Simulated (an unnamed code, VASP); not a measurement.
# Ca2Ge in two plane-wave programs, part 2 of 3

Wanted: the spread between two codes on one cell, functional and k mesh. The cell is taken from a series of VASP runs on this material, whose earlier steps may have relaxed, scaled or displaced it; both programs get it as it stands.

VASP 6.6.1 and the unnamed code.

So far: The starting structure; the unnamed code: zone-centre phonons, LDA.

In doubt: the program warns that the response may not be converged on this k-mesh, which bears on dielectric and field responses.

## Step 3: VASP: zone-centre phonons, LDA

Level of this step: LDA; plane waves and PAW (Ca_sv, Ge_d) (VASP).

The same cell, functional (in two slightly different forms) and mesh now go to VASP, with its own data sets and cutoff.

Lines of VASP's logs that name or quote its potential files are left out.

INCAR reads:

```
SYSTEM = Ca2Ge
PREC = Accurate
ENCUT = 410
EDIFF = 1E-08
NELM = 100
ISMEAR = 0
SIGMA = 0.02
LREAL = .FALSE.
ALGO = Normal
GGA = CA
NBANDS = 23
LORBIT = 11
LWAVE = .FALSE.
LCHARG = .FALSE.
KPAR = 4
IBRION = 8
LEPSILON = .TRUE.
```

POSCAR reads:

```
Ca2Ge
1.0
    0.0000000000      3.5937050000      3.5937050000
    3.5937050000      0.0000000000      3.5937050000
    3.5937050000      3.5937050000      0.0000000000
Ca Ge
2 1
Direct
    0.7500000000      0.7500000000      0.7500000000
    0.2500000000      0.2500000000      0.2500000000
    0.0000000000      0.0000000000      0.0000000000
```

KPOINTS reads:

```
Automatic mesh
0
Gamma
10 10 10
0 0 0
```

Potentials, in the order of the species: Ca_sv and Ge_d (LDA family, release 64).

Command:

```
$ mpirun -np 4 vasp_std
```

The program printed:

```text
[banner, memory and clock lines left out]
running    4 mpi-ranks, on    1 nodes
 distrk:  each k-point on    1 cores,    4 groups
 distr:  one band on    1 cores,    1 groups

 POSCAR found type information on POSCAR CaGe
 POSCAR found :  2 types and       3 ions
 LDA part: xc-table for (Slater(with rela. corr.)+CA(PZ))
 , standard interpolation
 POSCAR, INCAR and KPOINTS ok, starting setup
 FFT: planning ... GRIDC
 FFT: planning ... GRID_SOFT
 FFT: planning ... GRID
 WAVECAR not read
 entering main loop
       N       E                     dE             d eps       ncg     rms          rms(c)
DAV:   1     0.294026261661E+03    0.29403E+03   -0.15600E+04  2387   0.203E+03
DAV:   2     0.213133732855E+02   -0.27271E+03   -0.26704E+03  2218   0.571E+02
DAV:   3    -0.796814354463E+01   -0.29282E+02   -0.29129E+02  2688   0.138E+02
DAV:   4    -0.121684986104E+02   -0.42004E+01   -0.41876E+01  4281   0.374E+01
DAV:   5    -0.122415321185E+02   -0.73034E-01   -0.73020E-01  2702   0.507E+00    0.563E+00
DAV:   6    -0.116434433535E+02    0.59809E+00   -0.12458E+00  3024   0.494E+00    0.297E+00
DAV:   7    -0.115338151412E+02    0.10963E+00   -0.42280E-01  3054   0.351E+00    0.786E-01
DAV:   8    -0.115293342768E+02    0.44809E-02   -0.59771E-02  2946   0.289E+00    0.147E-01
DAV:   9    -0.115289428903E+02    0.39139E-03   -0.10876E-02  2910   0.108E+00    0.118E-01
DAV:  10    -0.115288506158E+02    0.92274E-04   -0.24428E-03  3135   0.283E-01    0.300E-02
DAV:  11    -0.115288288169E+02    0.21799E-04   -0.14992E-04  3121   0.633E-02    0.146E-02
DAV:  12    -0.115288189005E+02    0.99163E-05   -0.49464E-05  3343   0.309E-02    0.284E-03
DAV:  13    -0.115288190913E+02   -0.19071E-06   -0.43503E-06  3323   0.168E-02    0.140E-03
DAV:  14    -0.115288190569E+02    0.34393E-07   -0.54662E-07  3305   0.473E-03    0.145E-03
DAV:  15    -0.115288190619E+02   -0.49949E-08   -0.54526E-08  3073   0.161E-03
   1 F= -.11528819E+02 E0= -.11528819E+02  d E =-.527004E-22
 Linear response reoptimize wavefunctions to high precision
DAV:   1    -0.115288190599E+02    0.19099E-08   -0.49987E-09  2390   0.574E-04
DAV:   2    -0.115288190600E+02   -0.94587E-10   -0.28274E-10  2040   0.128E-04
 Linear response G [H, r] |phi>, progress :
  Direction:   1
       N       E                     dE             d eps       ncg     rms
RMM:   1    -0.724329164940E+02   -0.72433E+02    0.36492E+03  2810   0.766E+02
RMM:   2    -0.926572907639E+02   -0.20224E+02   -0.10371E+02  4002   0.458E+01
RMM:   3    -0.956947107490E+02   -0.30374E+01   -0.37690E+01  4809   0.144E+01
RMM:   4    -0.960803311222E+02   -0.38562E+00   -0.61773E+00  5607   0.576E+00
RMM:   5    -0.961571987443E+02   -0.76868E-01   -0.17742E+00  5718   0.283E+00
RMM:   6    -0.962130232655E+02   -0.55825E-01   -0.63997E-01  5932   0.169E+00
RMM:   7    -0.962398906183E+02   -0.26867E-01   -0.32049E-01  5991   0.111E+00
RMM:   8    -0.962542821470E+02   -0.14392E-01   -0.15689E-01  5927   0.772E-01
RMM:   9    -0.962607594105E+02   -0.64773E-02   -0.95143E-02  5893   0.574E-01
RMM:  10    -0.962641322394E+02   -0.33728E-02   -0.14684E-02  5891   0.455E-01
RMM:  11    -0.962664046492E+02   -0.22724E-02   -0.12892E-02  5850   0.365E-01
RMM:  12    -0.962678813886E+02   -0.14767E-02   -0.32051E-03  5791   0.301E-01
RMM:  13    -0.962689292761E+02   -0.10479E-02   -0.18590E-03  5783   0.250E-01
RMM:  14    -0.962696463953E+02   -0.71712E-03    0.33911E-03  5721   0.209E-01
[...]
RMM:  26    -0.962714907213E+02   -0.36030E-04    0.72255E-04  5670   0.405E-02
RMM:  27    -0.962715136554E+02   -0.22934E-04    0.29918E-04  5669   0.365E-02
RMM:  28    -0.962715401741E+02   -0.26519E-04    0.34648E-04  5680   0.330E-02
RMM:  29    -0.962715546090E+02   -0.14435E-04    0.63195E-05  5691   0.300E-02
RMM:  30    -0.962715735284E+02   -0.18919E-04    0.19574E-04  5681   0.274E-02
RMM:  31    -0.962715794856E+02   -0.59572E-05   -0.40459E-05  5697   0.251E-02
RMM:  32    -0.962715943910E+02   -0.14905E-04    0.15634E-04  5697   0.231E-02
RMM:  33    -0.962715970670E+02   -0.26759E-05   -0.98302E-05  5702   0.214E-02
[...]
RMM:  33    -0.256784280039E+01   -0.71473E-07    0.34891E-06  3196   0.813E-04
RMM:  34    -0.256784276538E+01    0.35015E-07    0.84768E-06  3188   0.794E-04
RMM:  35    -0.256784280884E+01   -0.43458E-07   -0.83543E-06  3179   0.763E-04
RMM:  36    -0.256784284429E+01   -0.35450E-07   -0.28182E-06  3160   0.751E-04
 change of polarisation eV/A/(eV/A) component  3 :     0.262     0.507     5.136
 dielectric tensor                  component  3 :     0.510     0.989    11.012
 Linear response to external field, progress :
  Direction:   1
       N       E                     dE             d eps       ncg     rms          rms(c)
RMM:   1    -0.362588642661E+00   -0.36259E+00    0.12053E+01  5600   0.226E+01
RMM:   2    -0.355820706262E+01   -0.31956E+01   -0.99677E-01 10350   0.252E+00    0.239E+00
RMM:   3    -0.319513064275E+01    0.36308E+00   -0.47570E-01  8889   0.339E+00    0.122E+00
RMM:   4    -0.326112393909E+01   -0.65993E-01   -0.40615E-01  9617   0.292E+00    0.344E-01
RMM:   5    -0.332584956854E+01   -0.64726E-01   -0.53265E-02 10984   0.111E+00    0.726E-02
RMM:   6    -0.333857790274E+01   -0.12728E-01   -0.26121E-02 11321   0.419E-01    0.561E-02
[...]
RMM:  15    -0.334602413747E+01   -0.93377E-04   -0.76630E-04 10739   0.302E-02    0.290E-02
RMM:  16    -0.334607879104E+01   -0.54654E-04   -0.46306E-04 10583   0.225E-02    0.244E-02
RMM:  17    -0.334645021736E+01   -0.37143E-03   -0.32551E-04 10257   0.364E-02    0.972E-03
RMM:  18    -0.334645549925E+01   -0.52819E-05   -0.25370E-04 10743   0.160E-02    0.889E-03
RMM:  19    -0.334645180313E+01    0.36961E-05   -0.29186E-04 10853   0.108E-02    0.898E-03
RMM:  20    -0.334648264753E+01   -0.30844E-04   -0.18537E-04 10699   0.899E-03    0.879E-03
 change of polarisation eV/A/(eV/A) component  2 :     2.180     6.116     0.418
 dielectric tensor                  component  2 :     4.249    12.923     0.814
 Linear response to external field, progress :
  Direction:   3
       N       E                     dE             d eps       ncg     rms          rms(c)
RMM:   1    -0.362484831443E+00   -0.36248E+00    0.12054E+01  5608   0.226E+01
RMM:   2    -0.355751103768E+01   -0.31950E+01   -0.99066E-01 10374   0.253E+00    0.239E+00
RMM:   3    -0.319529222167E+01    0.36222E+00   -0.47718E-01  8895   0.339E+00    0.122E+00
RMM:   4    -0.326125292055E+01   -0.65961E-01   -0.40701E-01  9627   0.292E+00    0.344E-01
RMM:   5    -0.332592155626E+01   -0.64669E-01   -0.54245E-02 11009   0.111E+00    0.723E-02
RMM:   6    -0.333874625461E+01   -0.12825E-01   -0.26732E-02 11369   0.421E-01    0.560E-02
RMM:   7    -0.334288660197E+01   -0.41403E-02   -0.86624E-04 11164   0.261E-01    0.358E-02
RMM:   8    -0.334554769472E+01   -0.26611E-02   -0.48799E-03 11439   0.194E-01    0.969E-03
RMM:   9    -0.334545295153E+01    0.94743E-04   -0.36536E-04 12216   0.101E-01    0.590E-03
RMM:  10    -0.334580020156E+01   -0.34725E-03   -0.13223E-03 12829   0.649E-02    0.813E-03
RMM:  11    -0.334581667433E+01   -0.16473E-04   -0.17285E-03 12551   0.436E-02    0.917E-03
RMM:  12    -0.334606062152E+01   -0.24395E-03   -0.12807E-03 10892   0.366E-02    0.808E-03
RMM:  13    -0.334609225560E+01   -0.31634E-04   -0.13209E-03  9756   0.352E-02    0.118E-02
RMM:  14    -0.334591539183E+01    0.17686E-03   -0.10383E-03  9952   0.740E-02    0.263E-02
RMM:  15    -0.334602334973E+01   -0.10796E-03   -0.10678E-03 10908   0.290E-02    0.303E-02
RMM:  16    -0.334608692426E+01   -0.63575E-04   -0.55922E-04 10464   0.228E-02    0.253E-02
RMM:  17    -0.334642267804E+01   -0.33575E-03   -0.51251E-04 10281   0.379E-02    0.100E-02
RMM:  18    -0.334642874590E+01   -0.60679E-05   -0.37875E-04 10628   0.160E-02    0.960E-03
RMM:  19    -0.334642659252E+01    0.21534E-05   -0.37456E-04 10992   0.108E-02    0.955E-03
RMM:  20    -0.334647252505E+01   -0.45933E-04   -0.23576E-04 10101   0.958E-03    0.879E-03
 change of polarisation eV/A/(eV/A) component  3 :     0.555     2.006     6.116
 dielectric tensor                  component  3 :     1.082     3.910    12.923
 Linear response DOF=           2
 Linear response progress:
  Degree of freedom:   1/  2
       N       E                     dE             d eps       ncg     rms          rms(c)
RMM:   1    -0.452251274489E+00   -0.45225E+00    0.22725E+00  9088   0.106E+01
RMM:   2    -0.406547501688E+00    0.45704E-01   -0.14626E-01 15393   0.222E+00    0.162E-01
RMM:   3    -0.408043276563E+00   -0.14958E-02   -0.24003E-02 17655   0.640E-01    0.129E-01
RMM:   4    -0.408856168465E+00   -0.81289E-03   -0.53779E-03 19125   0.252E-01    0.844E-02
RMM:   5    -0.408559393857E+00    0.29677E-03   -0.64761E-04 18475   0.120E-01    0.141E-02
RMM:   6    -0.408596452988E+00   -0.37059E-04   -0.29501E-04 19679   0.532E-02    0.432E-03
RMM:   7    -0.408562473921E+00    0.33979E-04   -0.10652E-04 20122   0.265E-02    0.156E-03
RMM:   8    -0.408567795794E+00   -0.53219E-05   -0.62758E-05 20574   0.158E-02    0.653E-04
RMM:   9    -0.408568410696E+00   -0.61490E-06   -0.35525E-05 21021   0.102E-02    0.526E-04
RMM:  10    -0.408570776580E+00   -0.23659E-05   -0.23689E-05 19584   0.747E-03    0.981E-04
RMM:  11    -0.408564598939E+00    0.61776E-05   -0.15432E-05 18357   0.621E-03    0.546E-04
RMM:  12    -0.408567148263E+00   -0.25493E-05   -0.11317E-05 20465   0.455E-03    0.298E-04
RMM:  13    -0.408567442591E+00   -0.29433E-06   -0.86476E-06 21514   0.354E-03    0.363E-04
RMM:  14    -0.408567806650E+00   -0.36406E-06   -0.70923E-06 19894   0.289E-03    0.371E-04
RMM:  15    -0.408568016699E+00   -0.21005E-06   -0.59682E-06 20657   0.243E-03    0.398E-04
RMM:  16    -0.408568212968E+00   -0.19627E-06   -0.49861E-06 19013   0.211E-03    0.398E-04
 first order change of Fermi-energy  -0.11639E+00
 force on displaced ion       1 direction 1 :  -3.214   0.000   0.000
 Born effective charge ion    1 direction 1 :   1.818   0.000   0.000
 Linear response progress:
  Degree of freedom:   2/  2
       N       E                     dE             d eps       ncg     rms          rms(c)
RMM:   1    -0.195258211387E+00   -0.19526E+00    0.91065E+00  6713   0.410E+01
RMM:   2    -0.201134469065E+00   -0.58763E-02   -0.12869E-02  8406   0.607E-01    0.640E-02
RMM:   3    -0.201226669361E+00   -0.92200E-04   -0.10272E-03  9402   0.177E-01    0.378E-02
RMM:   4    -0.201542616341E+00   -0.31595E-03   -0.30627E-04  9268   0.897E-02    0.707E-03
RMM:   5    -0.201481431225E+00    0.61185E-04   -0.62156E-05 10281   0.316E-02    0.361E-03
RMM:   6    -0.201488919615E+00   -0.74884E-05   -0.18382E-05 11070   0.142E-02    0.118E-03
RMM:   7    -0.201482026377E+00    0.68932E-05   -0.48059E-06 11311   0.686E-03    0.267E-04
RMM:   8    -0.201484680281E+00   -0.26539E-05   -0.14736E-06 12259   0.348E-03    0.139E-04
RMM:   9    -0.201483991300E+00    0.68898E-06   -0.77766E-08 12438   0.181E-03    0.687E-05
RMM:  10    -0.201485041981E+00   -0.10507E-05   -0.44885E-07 12028   0.106E-03    0.475E-05
RMM:  11    -0.201484680544E+00    0.36144E-06    0.40733E-07 12541   0.638E-04    0.183E-05
RMM:  12    -0.201484656998E+00    0.23546E-07   -0.46431E-07 12331   0.406E-04    0.868E-06
RMM:  13    -0.201484603332E+00    0.53665E-07    0.25327E-07 12765   0.276E-04    0.559E-06
RMM:  14    -0.201484559500E+00    0.43833E-07   -0.18744E-07 11977   0.208E-04    0.884E-07
RMM:  15    -0.201484562229E+00   -0.27289E-08    0.72054E-08 12299   0.169E-04    0.204E-06
 first order change of Fermi-energy   0.56536E-03
 force on displaced ion       3 direction 1 :  -3.040   0.000   0.000
 Born effective charge ion    3 direction 1 :  -3.632   0.000   0.000
 Born effective charges drift removed
 Linear response finished
```

(Continued in part 3 of 3.)

[Lines on the potential files, build, host, timing and source positions are cut from VASP's logs without a mark.]

[Logs are printed without paths, hosts, clocks, repeated set-up lines and the standing remarks that a program may print on its own settings, such as how far it seeks lower states.]

[Hosts, paths, dates, database ids (printed as entryN), source tags and the programs' standing remarks are cut or masked in the printed files.]
